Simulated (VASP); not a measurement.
# CuSi31 (a cell with a defect) in VASP: single point with PBE

Aim: the single point of CuSi31 (a cell with a defect) with PBE.

All numbers are computed with VASP 6.6.1; they aren't measurements. Logs are shortened: lines on timing, memory, paths and dates and some standing lists are left out, and cuts for length are marked.

## Step 1: The cell of the first run

The cell holds a defect, 32 atoms: a = 9.474 Å, b = 9.474 Å, c = 9.474 Å, α = 109.47°, β = 109.47°, γ = 109.47°.

## Step 2: Single point, PBE

The input, INCAR:

```
SYSTEM = CuSi31
PREC     = Accurate       ! precision mode
ENCUT    = 520            ! plane-wave cutoff, eV
EDIFF    = 1E-6           ! SCF threshold, eV
ISMEAR   = -1             ! smearing method
SIGMA    = 0.01           ! smearing width, eV
LREAL    = Auto         
LASPH    = .TRUE.         ! aspherical terms in the spheres
NELM     = 120            ! most SCF steps
ALGO     = Normal         ! electronic algorithm
ISIF     = 2              ! what is computed and relaxed
LWAVE    = .FALSE.        ! write WAVECAR
LCHARG   = .TRUE.         ! write CHGCAR
GGA      = PE             ! functional
LELF     = .TRUE.         ! ELF
LVHAR    = .TRUE.       
NELECT   = 137.0        
NBANDS   = 90             ! bands
GGA_COMPAT= .FALSE.
```

The input, KPOINTS:

```
Automatic mesh
0
Gamma
  1 1 1
  0.25 0.25 0.25
```

The input, POSCAR:

```
CuSi31
1.0
   -5.4697269700      5.4697269700      5.4697269700
    5.4697269700     -5.4697269700      5.4697269700
    5.4697269700      5.4697269700     -5.4697269700
Si Cu
31 1
Direct
    0.0003242002     -0.0000096266      0.2495099577
    0.0005406702      0.2491067053      0.0004234669
    0.0017800093      0.5007024435      0.7503456575
    0.0015515956      0.7497449098      0.5008030578
    0.2552083119      0.0051466206      0.0054520977
    0.2517175881      0.2502804323      0.7512037207
    0.2533168437      0.4910116948      0.4918393397
    0.2520150063      0.7511205415      0.2507607057
    0.5009469291     -0.0051558264      0.7492828373
    0.5014271418      0.2620298609      0.5098175097
    0.5011912512      0.5088463729      0.2614598826
    0.5009419751      0.7492598177     -0.0048444222
    0.7499394084      0.0000864097      0.4997800650
    0.7466848095      0.2508701008      0.2512132599
    0.7503622459      0.4996187401      0.0006446674
    0.7484818673      0.7381445672      0.7390909347
    0.0008640089      0.0000932585      0.5003916327
   -0.0045104285      0.2501428867      0.2504855397
    0.0010386866      0.5000403563      0.0004819115
    0.0064029061      0.7554498851      0.7557717325
    0.2562735075      0.0059172531      0.2575403138
    0.2561516325      0.2569591928      0.0056784237
    0.2493451562      0.4981146045      0.7434948338
    0.2493807085      0.7428884604      0.4984245409
    0.5009770119      0.0001309811      0.0002467871
    0.5011545580      0.2447395902      0.7505758209
    0.5009508918      0.7498464783      0.2446124884
    0.7523944748     -0.0057203646      0.7498929818
    0.7460512137      0.2506740428      0.5024212217
    0.7459708110      0.5018975084      0.2505839909
    0.7524995718      0.7496862231     -0.0050089782
    0.5005908661      0.5003015405      0.4997097373
```

Potentials or basis: VASP PAW PBE potentials, release 64 (Si, Cu).

On the command line:

```bash
cat potpaw_PBE.64/Si/POTCAR potpaw_PBE.64/Cu/POTCAR > POTCAR
mpirun -np 1 vasp_std > vasp.out
```

OUTCAR:

```text
SYSTEM = CuSi31
   PREC = Accurate
   ENCUT = 520
   EDIFF = 1E-6
   ISMEAR = -1
   LREAL = Auto
   LASPH = .TRUE.
   NELM = 120
   ISIF = 2
   GGA = PE
   NELECT = 137.0

 ion  position               nearest neighbor table
   1  0.000  1.000  0.250-  17 2.37  31 2.38  21 2.38  18 2.38
   2  0.001  0.249  0.000-  19 2.38  28 2.38  22 2.38  18 2.38
   3  0.002  0.501  0.750-  19 2.37  23 2.38  29 2.38  20 2.38
   4  0.002  0.750  0.501-  17 2.38  24 2.38  30 2.38  20 2.38
   5  0.255  0.005  0.005-  25 2.36  20 2.36  22 2.38  21 2.38
   6  0.252  0.250  0.751-  17 2.37  22 2.38  23 2.38  26 2.38
[... 24 lines left out ...]
  31  0.752  0.750  0.995-  16 2.38   1 2.38  15 2.38  12 2.38
  32  0.501  0.500  0.500-  11 2.29   7 2.29  16 2.29  10 2.29

  LATTYP: Found a body centered cubic cell.
 ALAT       =    10.9394539400

  Lattice vectors:

 A1 = (  -5.4697269700,   5.4697269700,   5.4697269700)
 A2 = (   5.4697269700,  -5.4697269700,   5.4697269700)
 A3 = (   5.4697269700,   5.4697269700,  -5.4697269700)

Analysis of symmetry for initial positions (statically):
=====================================================================
 Subroutine PRICEL returns:
 Original cell was already a primitive cell.

 Routine SETGRP: Setting up the symmetry group for a
 body centered cubic supercell.

 Subroutine GETGRP returns: Found  1 space group operations
 (whereof  1 operations were pure point group operations)
 out of a pool of 48 trial point group operations.

The static configuration has the point symmetry C_1 .

Analysis of symmetry for dynamics (positions and initial velocities):
=====================================================================
 Subroutine PRICEL returns:
 Original cell was already a primitive cell.

 Routine SETGRP: Setting up the symmetry group for a
 body centered cubic supercell.

 Subroutine GETGRP returns: Found  1 space group operations
 (whereof  1 operations were pure point group operations)
 out of a pool of 48 trial point group operations.

The dynamic configuration has the point symmetry C_1 .

 Subroutine INISYM returns: Found  1 space group operations
 (whereof  1 operations are pure point group operations),
 and found     1 'primitive' translations

----------------------------------------------------------------------------------------

                                     Primitive cell

  volume of cell :     654.5713

  direct lattice vectors                    reciprocal lattice vectors
    -5.469726970  5.469726970  5.469726970     0.000000000  0.091412241  0.091412241
     5.469726970 -5.469726970  5.469726970     0.091412241  0.000000000  0.091412241
     5.469726970  5.469726970 -5.469726970     0.091412241  0.091412241  0.000000000

  length of vectors
     9.473845016  9.473845016  9.473845016     0.129276431  0.129276431  0.129276431

  position of ions in fractional coordinates (direct lattice)
     0.000324200  0.999990373  0.249509958
     0.000540670  0.249106705  0.000423467
     0.001780009  0.500702444  0.750345657
     0.001551596  0.749744910  0.500803058
     0.255208312  0.005146621  0.005452098
     0.251717588  0.250280432  0.751203721
[... 24 lines left out ...]
     0.752499572  0.749686223  0.994991022
     0.500590866  0.500301540  0.499709737

  ion indices of the primitive-cell ions
   primitive index   ion index
                 1           1
                 2           2
                 3           3
                 4           4
                 5           5
                 6           6
[... 24 lines left out ...]
                31          31
                32          32

----------------------------------------------------------------------------------------

 KPOINTS: Automatic mesh

Automatic generation of k-mesh.
 Grid dimensions read from file:
 generate k-points for:    1    1    1

 Generating k-lattice:

  Cartesian coordinates                     Fractional coordinates (reciprocal lattice)
     0.000000000  0.091412241  0.091412241     1.000000000  0.000000000  0.000000000
     0.091412241  0.000000000  0.091412241     0.000000000  1.000000000  0.000000000
     0.091412241  0.091412241  0.000000000     0.000000000  0.000000000  1.000000000

  Length of vectors
     0.129276431  0.129276431  0.129276431

  Shift w.r.t. Gamma in fractional coordinates (k-lattice)
     0.250000000  0.250000000  0.250000000

 Subroutine IBZKPT returns following result:
 ===========================================

 Found      1 irreducible k-points:

 Following reciprocal coordinates:
            Coordinates               Weight
  0.250000  0.250000  0.250000      2.000000
   k-points           NKPTS =      1   k-points in BZ     NKDIM =      1   number of bands    NBANDS=     90
   number of dos      NEDOS =    301   number of ions     NIONS =     32
   total plane-waves  NPLWV = 343000
   dimension x,y,z NGX =    70 NGY =   70 NGZ =   70
   dimension x,y,z NGXF=   140 NGYF=  140 NGZF=  140
   ions per type =              31   1
   NGX,Y,Z   is equivalent  to a cutoff of  12.28, 12.28, 12.28 a.u.
   NGXF,Y,Z  is equivalent  to a cutoff of  24.57, 24.57, 24.57 a.u.
 SYSTEM =  CuSi31
   PREC   = accura    normal or accurate (medium, high low for compatibility)
   ISTART =      0    job   : 0-new  1-cont  2-samecut
   ICHARG =      2    charge: 1-file 2-atom 10-const
   ISPIN  =      1    spin polarized calculation?
   LNONCOLLINEAR =      F non collinear calculations
   LSORBIT =      F    spin-orbit coupling
   LASPH  =      T    aspherical Exc in radial PAW
   ENCUT  =  520.0 eV  38.22 Ry    6.18 a.u.  17.62 17.62 17.62*2*pi/ulx,y,z
   NELM   =    120;   NELMIN=  2; NELMDL= -5     # of ELM steps
   EDIFF  = 0.1E-05   stopping-criterion for ELM
   LREAL  =      T    real-space projection
   EDIFFG = 0.1E-04   stopping-criterion for IOM
   NSW    =      0    number of steps for IOM
   IBRION =     -1    ionic relax: 0-MD 1-quasi-New 2-CG
   NFREE  =      0    steps in history (QN), initial steepest desc. (CG)
   ISIF   =      2    stress and relaxation
   ISYM   =      2    0-nonsym 1-usesym 2-fastsym
   POTIM  = 0.5000    time-step for ionic-motion
   TEBEG  =    0.0;   TEEND  =   0.0 temperature during run
   PSTRESS=    0.0 pullay stress
   NELECT =     137.0000    total number of electrons
   NUPDOWN=      -1.0000    fix difference up-down
   EMIN   =  10.00;   EMAX   =-10.00  energy-range for DOS
   EFERMI =   0.00;   METHOD = LEGACY
   ISMEAR =    -1;   SIGMA  =   0.01  broadening in eV -4-tet -1-fermi 0-gaus
   EFERMI_NEDOS =   21; number of points for ismear=-14 and -15
   IALGO  =     38    algorithm
   IMIX   =      4    mixing-type and parameters
     AMIX     =   0.40;   BMIX     =  1.00
     AMIX_MAG =   1.60;   BMIX_MAG =  1.00
  volume/ion in A,a.u.               =      20.46       138.04
  Fermi-wavevector in a.u.,A,eV,Ry     =   0.971992  1.836799 12.854356  0.944769
  Thomas-Fermi vector in A             =   2.102254
   LORBIT       =      0    0 simple, 1 ext, 2 COOP (PROOUT), +10 PAW based schemes
   GGA     = PE    functional components
   LHFCALC =     F    Hartree Fock is set to
   AEXX    =    0.0000 exact exchange contribution
   IVDW    =     0    specifies the selected vdW correction
   LEPSILON=     F    determine dielectric tensor
   LRPA    =     F    only Hartree local field effects (RPA)
 non-spin polarized calculation
  energy-cutoff  :      520.00
  volume of cell :      654.57
 maximum number of plane-waves:     17604
 NGX is ok and might be reduce to    70
   NGX = 35   NGY = 35   NGZ = 35

 number of electron     137.0000014 magnetization

 Free energy of the ion-electron system (eV)
  ---------------------------------------------------
  ext. energy  EPLUGINS =         0.00000000
  ---------------------------------------------------
  free energy    TOTEN  =      -155.68268120 eV

  energy without entropy =     -155.66881822  energy(sigma->0) =     -155.67574971

 E-fermi :   5.9524     XC(G=0):  -9.3842

 val. band max:        5.9523959716   @ k =   0.2500   0.2500   0.2500
 cond. band min:       6.9731258119   @ k =   0.2500   0.2500   0.2500
 fundamental gap:      1.0207298403
 Fermi energy:         5.9523959749

 k-point     1 :       0.2500    0.2500    0.2500
  band No.  band energies     occupation
      1      -5.5438      2.00000
      2      -5.5310      2.00000
      3      -5.5305      2.00000
      4      -5.2286      2.00000
      5      -3.7071      2.00000
      6      -3.6894      2.00000
[... 72 lines left out ...]
     79       7.2060      0.00000
     80       7.2587      0.00000
 [bands above 80 left out]

------------------------ aborting loop because EDIFF is reached ----------------------------------------

  FORCE on cell =-STRESS in cart. coord.  units (eV):
  Direction    XX          YY          ZZ          XY          YZ          ZX
  --------------------------------------------------------------------------------------
  -------------------------------------------------------------------------------------
  Total       14.7028401     21.1884258     21.1778272      0.0928048     -0.0100303     -0.2834257
  in kB       35.9877654     51.8623673     51.8364255      0.2271559     -0.0245509     -0.6937338
  external PRESSURE =      46.5621861 kB  Pullay stress =       0.0000000 kB

 VOLUME and BASIS-vectors are now :
 -----------------------------------------------------------------------------
  energy-cutoff  :      520.00
  volume of cell :      654.57
      direct lattice vectors                 reciprocal lattice vectors
    -5.469726970  5.469726970  5.469726970     0.000000000  0.091412241  0.091412241
     5.469726970 -5.469726970  5.469726970     0.091412241  0.000000000  0.091412241
     5.469726970  5.469726970 -5.469726970     0.091412241  0.091412241  0.000000000

 POSITION                                       TOTAL-FORCE (eV/Angst)
 -----------------------------------------------------------------------------------
      6.83265     -4.10315      4.10670         0.002740     -0.006640      0.000807
      1.36190     -1.35727      1.36319        -0.002370     -0.018077     -0.011175
      6.83316      1.37522     -1.35574        -0.001965     -0.003106      0.002082
      6.83167     -1.35316      1.37013         0.003248      0.008182      0.002884
     -1.33795      1.39759      1.39425        -0.006083      0.001557      0.003692
      4.10102      4.11674     -1.36309        -0.002169      0.010861     -0.001422
[... 24 lines left out ...]
      5.42694      5.45772      2.77422        -0.003624      0.010575     -0.003137
      2.73169      2.73486      2.74133         0.002131      0.025397     -0.016011
 -----------------------------------------------------------------------------------
    total drift:                                0.001099     -0.005297      0.002123

  FREE ENERGIE OF THE ION-ELECTRON SYSTEM (eV)
  ---------------------------------------------------
  free  energy   TOTEN  =      -155.6826811958 eV

  energy  without entropy=     -155.6688182223  energy(sigma->0) =     -155.67574971
```

Run time: 3.8 min. Hardware: 1 thread of Intel Xeon 8481C, shared host; peak memory 0.67 GiB.

Results:

```yaml
Free_energy: -155.6827 eV
Largest_force: 0.051 eV/Å
```

Forces in eV/Å, atoms in the order of the input:
```
Si   0.003 -0.007  0.001
Si  -0.002 -0.018 -0.011
Si  -0.002 -0.003  0.002
Si   0.003  0.008  0.003
Si  -0.006  0.002  0.004
Si  -0.002  0.011 -0.001
Si   0.025 -0.032 -0.012
Si   0.000 -0.009 -0.001
Si   0.011  0.008 -0.006
Si  -0.035  0.002 -0.021
Si  -0.034 -0.029  0.022
Si   0.003  0.000  0.003
Si  -0.007 -0.003  0.008
Si  -0.002 -0.004  0.002
Si  -0.005 -0.001 -0.005
Si   0.039  0.000  0.032
Si  -0.007  0.000  0.000
Si   0.004  0.010  0.002
Si   0.000  0.003  0.007
Si   0.005  0.002 -0.001
Si   0.006  0.007 -0.007
Si   0.010 -0.001 -0.002
Si   0.000  0.007 -0.002
Si  -0.001 -0.002  0.005
Si  -0.003  0.000 -0.004
Si  -0.006 -0.012  0.001
Si   0.001  0.006 -0.002
Si  -0.002  0.011  0.005
Si   0.001  0.006 -0.004
Si   0.007  0.005  0.002
Si  -0.004  0.011 -0.003
Cu   0.002  0.025 -0.016
```

Caveat: the k points lie up to 0.81 Å⁻¹ apart, too coarse for converged energies and pressures of a metal; the cell carries a net charge on a neutralising background, which shifts energy and pressure; the cell is charged against a uniform background, so pressure and absolute levels hang on convention; an odd number of electrons without spin polarisation forces a metal; a magnetic or distorted state may lie lower.
